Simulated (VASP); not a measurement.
# LiZn3 (Fm-3m) in VASP: further runs, part 2 of 2

VASP 6.6.1. The steps go on from the part before.

### Step 3. Single point, PBEsol

File INCAR:

```
PREC = Accurate
ENCUT = 520
EDIFF = 1E-7
ISMEAR = 1
SIGMA = 0.1
LREAL = F
LASPH = T
NELM = 100
ALGO = Normal
ISIF = 2
LWAVE = F
LCHARG = T
GGA = PS
LELF = T
LVHAR = T
NBANDS = 28
```

File KPOINTS:

```
Automatic mesh
0
Gamma
  7 7 7
```

File POSCAR:

```
LiZn3
1.0
    4.2583540000      0.0000000000      0.0000000000
    2.1291770000      3.6878427423      0.0000000000
    2.1291770000      1.2292809141      3.4769314814
Li Zn
1 3
Direct
    0.0000000000      0.0000000000      0.0000000000
    0.2500000000      0.2500000000      0.2500000000
    0.7500000000      0.7500000000      0.7500000000
    0.5000000000      0.5000000000      0.5000000000
```

Potentials or basis: VASP PAW PBE potentials, release 64 (Li_sv, Zn).

The run is started by

```bash
cat potpaw_PBE.64/Li_sv/POTCAR potpaw_PBE.64/Zn/POTCAR > POTCAR
mpirun -np 1 vasp_std > vasp.out
```

OUTCAR:

```text
PREC = Accurate
   ENCUT = 520
   EDIFF = 1E-7
   ISMEAR = 1
   LREAL = F
   LASPH = T
   NELM = 100
   ISIF = 2
   GGA = PS

 ion  position               nearest neighbor table
   1  0.000  0.000  0.000-   3 2.61   2 2.61   2 2.61   3 2.61   3 2.61   2 2.61   3 2.61   2 2.61

   2  0.250  0.250  0.250-   1 2.61   4 2.61   1 2.61   4 2.61   1 2.61   4 2.61   1 2.61   4 2.61
                             3 3.01   3 3.01   3 3.01   3 3.01   3 3.01   3 3.01
   3  0.750  0.750  0.750-   4 2.61   1 2.61   1 2.61   4 2.61   4 2.61   1 2.61   4 2.61   1 2.61
                             2 3.01   2 3.01   2 3.01   2 3.01   2 3.01   2 3.01
   4  0.500  0.500  0.500-   2 2.61   3 2.61   2 2.61   3 2.61   2 2.61   3 2.61   2 2.61   3 2.61

  LATTYP: Found a face centered cubic cell.
 ALAT       =     6.0222219802

  Lattice vectors:

 A1 = (   4.2583540000,   0.0000000000,   0.0000000000)
 A2 = (   2.1291770000,   3.6878427423,   0.0000000000)
 A3 = (   2.1291770000,   1.2292809141,   3.4769314814)

Analysis of symmetry for initial positions (statically):
=====================================================================
 Subroutine PRICEL returns:
 Original cell was already a primitive cell.

 Routine SETGRP: Setting up the symmetry group for a
 face centered cubic supercell.

 Subroutine GETGRP returns: Found 48 space group operations
 (whereof 48 operations were pure point group operations)
 out of a pool of 48 trial point group operations.

The static configuration has the point symmetry O_h .

Analysis of symmetry for dynamics (positions and initial velocities):
=====================================================================
 Subroutine PRICEL returns:
 Original cell was already a primitive cell.

 Routine SETGRP: Setting up the symmetry group for a
 face centered cubic supercell.

 Subroutine GETGRP returns: Found 48 space group operations
 (whereof 48 operations were pure point group operations)
 out of a pool of 48 trial point group operations.

The dynamic configuration has the point symmetry O_h .

 Subroutine INISYM returns: Found 48 space group operations
 (whereof 48 operations are pure point group operations),
 and found     1 'primitive' translations

----------------------------------------------------------------------------------------

                                     Primitive cell

  volume of cell :      54.6022

  direct lattice vectors                    reciprocal lattice vectors
     4.258354000  0.000000000  0.000000000     0.234832520 -0.135580619 -0.095869975
     2.129177000  3.687842742  0.000000000     0.000000000  0.271161237 -0.095869975
     2.129177000  1.229280914  3.476931481     0.000000000  0.000000000  0.287609924

  length of vectors
     4.258354000  4.258354000  4.258354000     0.287609924  0.287609924  0.287609924

  position of ions in fractional coordinates (direct lattice)
     0.000000000  0.000000000  0.000000000
     0.250000000  0.250000000  0.250000000
     0.750000000  0.750000000  0.750000000
     0.500000000  0.500000000  0.500000000

[... 23 lines left out ...]
     0.041087132  0.041087132  0.041087132

  Shift w.r.t. Gamma in fractional coordinates (k-lattice)
     0.000000000  0.000000000  0.000000000

 Subroutine IBZKPT returns following result:
 ===========================================

 Found     20 irreducible k-points:

 Following reciprocal coordinates:
            Coordinates               Weight
  0.000000  0.000000  0.000000      1.000000
  0.142857  0.000000  0.000000      8.000000
  0.285714 -0.000000  0.000000      8.000000
  0.428571 -0.000000  0.000000      8.000000
  0.142857  0.142857  0.000000      6.000000
  0.285714  0.142857  0.000000     24.000000
[... 12 lines left out ...]
 -0.428571  0.428571  0.142857     24.000000
 -0.285714  0.428571  0.142857     24.000000
   k-points           NKPTS =     20   k-points in BZ     NKDIM =     20   number of bands    NBANDS=     28
   number of dos      NEDOS =    301   number of ions     NIONS =      4
   total plane-waves  NPLWV =  32768
   dimension x,y,z NGX =    32 NGY =   32 NGZ =   32
   dimension x,y,z NGXF=    64 NGYF=   64 NGZF=   64
   ions per type =               1   3
   NGX,Y,Z   is equivalent  to a cutoff of  12.49, 12.49, 12.49 a.u.
   NGXF,Y,Z  is equivalent  to a cutoff of  24.99, 24.99, 24.99 a.u.
 SYSTEM =  unknown system
   PREC   = accura    normal or accurate (medium, high low for compatibility)
   ISTART =      0    job   : 0-new  1-cont  2-samecut
   ICHARG =      2    charge: 1-file 2-atom 10-const
   ISPIN  =      1    spin polarized calculation?
   LNONCOLLINEAR =      F non collinear calculations
   LSORBIT =      F    spin-orbit coupling
   LASPH  =      T    aspherical Exc in radial PAW
   ENCUT  =  520.0 eV  38.22 Ry    6.18 a.u.   7.92  7.92  7.92*2*pi/ulx,y,z
   NELM   =    100;   NELMIN=  2; NELMDL= -5     # of ELM steps
   EDIFF  = 0.1E-06   stopping-criterion for ELM
   LREAL  =      F    real-space projection
   EDIFFG = 0.1E-05   stopping-criterion for IOM
   NSW    =      0    number of steps for IOM
   IBRION =     -1    ionic relax: 0-MD 1-quasi-New 2-CG
   NFREE  =      0    steps in history (QN), initial steepest desc. (CG)
   ISIF   =      2    stress and relaxation
   ISYM   =      2    0-nonsym 1-usesym 2-fastsym
   POTIM  = 0.5000    time-step for ionic-motion
   TEBEG  =    0.0;   TEEND  =   0.0 temperature during run
   PSTRESS=    0.0 pullay stress
   NELECT =      39.0000    total number of electrons
   NUPDOWN=      -1.0000    fix difference up-down
   EMIN   =  10.00;   EMAX   =-10.00  energy-range for DOS
   EFERMI =   0.00;   METHOD = LEGACY
   ISMEAR =     1;   SIGMA  =   0.10  broadening in eV -4-tet -1-fermi 0-gaus
   EFERMI_NEDOS =   21; number of points for ismear=-14 and -15
   IALGO  =     38    algorithm
   IMIX   =      4    mixing-type and parameters
     AMIX     =   0.40;   BMIX     =  1.00
     AMIX_MAG =   1.60;   BMIX_MAG =  1.00
  volume/ion in A,a.u.               =      13.65        92.12
  Fermi-wavevector in a.u.,A,eV,Ry     =   1.463388  2.765403 29.136952  2.141506
  Thomas-Fermi vector in A             =   2.579489
   LORBIT       =      0    0 simple, 1 ext, 2 COOP (PROOUT), +10 PAW based schemes
   GGA     = PS    functional components
   LHFCALC =     F    Hartree Fock is set to
   AEXX    =    0.0000 exact exchange contribution
   IVDW    =     0    specifies the selected vdW correction
   LEPSILON=     F    determine dielectric tensor
   LRPA    =     F    only Hartree local field effects (RPA)
 non-spin polarized calculation
 Methfessel and Paxton  Order N= 1 SIGMA  =   0.10
  energy-cutoff  :      520.00
  volume of cell :       54.60
 maximum number of plane-waves:      1483
   NGX = 15   NGY = 15   NGZ = 15

 number of electron      39.0000009 magnetization

 Free energy of the ion-electron system (eV)
  ---------------------------------------------------
  ext. energy  EPLUGINS =         0.00000000
  ---------------------------------------------------
  free energy    TOTEN  =        -7.34911265 eV

  energy without entropy =       -7.34835789  energy(sigma->0) =       -7.34886106

 E-fermi :   2.9353     XC(G=0): -11.2944

 val. band max:        2.9005452166   @ k =  -0.2857   0.2857  -0.0000
 cond. band min:       2.9766012399   @ k =   0.2857   0.2857   0.0000
 fundamental gap:      0.0760560233
 Fermi energy:         2.9353471919

 k-point     1 :       0.0000    0.0000    0.0000
  band No.  band energies     occupation
      1     -42.3584      2.00000
      2      -6.6567      2.00000
      3      -5.0623      2.00000
      4      -5.0623      2.00000
      5      -4.7761      2.00000
      6      -4.7761      2.00000
[... 609 lines left out ...]
     27      13.4515      0.00000
     28      15.7548      0.00000

------------------------ aborting loop because EDIFF is reached ----------------------------------------

  FORCE on cell =-STRESS in cart. coord.  units (eV):
  Direction    XX          YY          ZZ          XY          YZ          ZX
  --------------------------------------------------------------------------------------
  -------------------------------------------------------------------------------------
  Total       -0.1603495     -0.1603495     -0.1603495     -0.0000000      0.0000000      0.0000000
  in kB       -4.7050906     -4.7050906     -4.7050906     -0.0000000      0.0000000      0.0000000
  external PRESSURE =      -4.7050906 kB  Pullay stress =       0.0000000 kB

 VOLUME and BASIS-vectors are now :
 -----------------------------------------------------------------------------
  energy-cutoff  :      520.00
  volume of cell :       54.60
      direct lattice vectors                 reciprocal lattice vectors
     4.258354000  0.000000000  0.000000000     0.234832520 -0.135580619 -0.095869975
     2.129177000  3.687842742  0.000000000     0.000000000  0.271161237 -0.095869975
     2.129177000  1.229280914  3.476931481     0.000000000  0.000000000  0.287609924

 POSITION                                       TOTAL-FORCE (eV/Angst)
 -----------------------------------------------------------------------------------
      0.00000      0.00000      0.00000        -0.000000     -0.000000     -0.000000
      2.12918      1.22928      0.86923         0.000000     -0.000000     -0.000000
      6.38753      3.68784      2.60770        -0.000000      0.000000      0.000000
      4.25835      2.45856      1.73847        -0.000000     -0.000000     -0.000000
 -----------------------------------------------------------------------------------
    total drift:                                0.000000      0.000000     -0.000000

  FREE ENERGIE OF THE ION-ELECTRON SYSTEM (eV)
  ---------------------------------------------------
  free  energy   TOTEN  =        -7.3491126474 eV

  energy  without entropy=       -7.3483578923  energy(sigma->0) =       -7.34886106
```

Run time: 37 s. Hardware: 1 thread of Intel Xeon 8259CL, shared host; peak memory 0.18 GiB.

Results:

```yaml
Free_energy: -7.3491 eV
Band_gap_on_the_k_mesh: zero (an odd number of electrons rules out a gap without spin polarisation)
```

Caveat: the cutoff is under 1.25 times the usual one of these potentials, so pressure, stress and relaxed cells hold a basis-set (Pulay) error; the PAW data sets were made with another functional, which shifts forces and pressure a little.

### Step 4. Single point, PBEsol

File INCAR:

```
SYSTEM = LiZn3
  PREC = Accurate
  ENCUT = 520
  EDIFF = 1E-6
  ISMEAR = 1
  SIGMA = 0.1
  LREAL = .False.
  LASPH = .True.
  NELM = 60
  ALGO = Normal
  ISIF = 2
  LWAVE = .False.
  LCHARG = .True.
  GGA = PS
  LELF = .True.
  LVHAR = .True.
  NBANDS = 28
```

File KPOINTS:

```
regular mesh
0
Gamma
  7 7 7
  0 0 0
```

POSCAR is that of step 3.

The run is started by

```bash
cat potpaw_PBE.64/Li_sv/POTCAR potpaw_PBE.64/Zn/POTCAR > POTCAR
mpirun -np 1 vasp_std > vasp.out
```

Wall time 39 s (1 thread of Intel Xeon 8259CL, shared host); peak memory 0.18 GiB.

The run converged. Its results:

* Free energy: -7.3491 eV
* Band gap on the k mesh: zero (an odd number of electrons rules out a gap without spin polarisation)

Levels at points of the mesh, in eV from the Fermi level:
| k point | band 18 | band 19 | band 20 | band 21 | band 22 | band 23 |
| --- | --- | --- | --- | --- | --- | --- |
| (0.00, 0.00, 0.00) | 2.72 | 2.72 | 2.72 | 3.30 | 3.51 | 3.51 |

Caveat: the cutoff is under 1.25 times the usual one of these potentials, so pressure, stress and relaxed cells hold a basis-set (Pulay) error; the PAW data sets were made with another functional, which shifts forces and pressure a little.
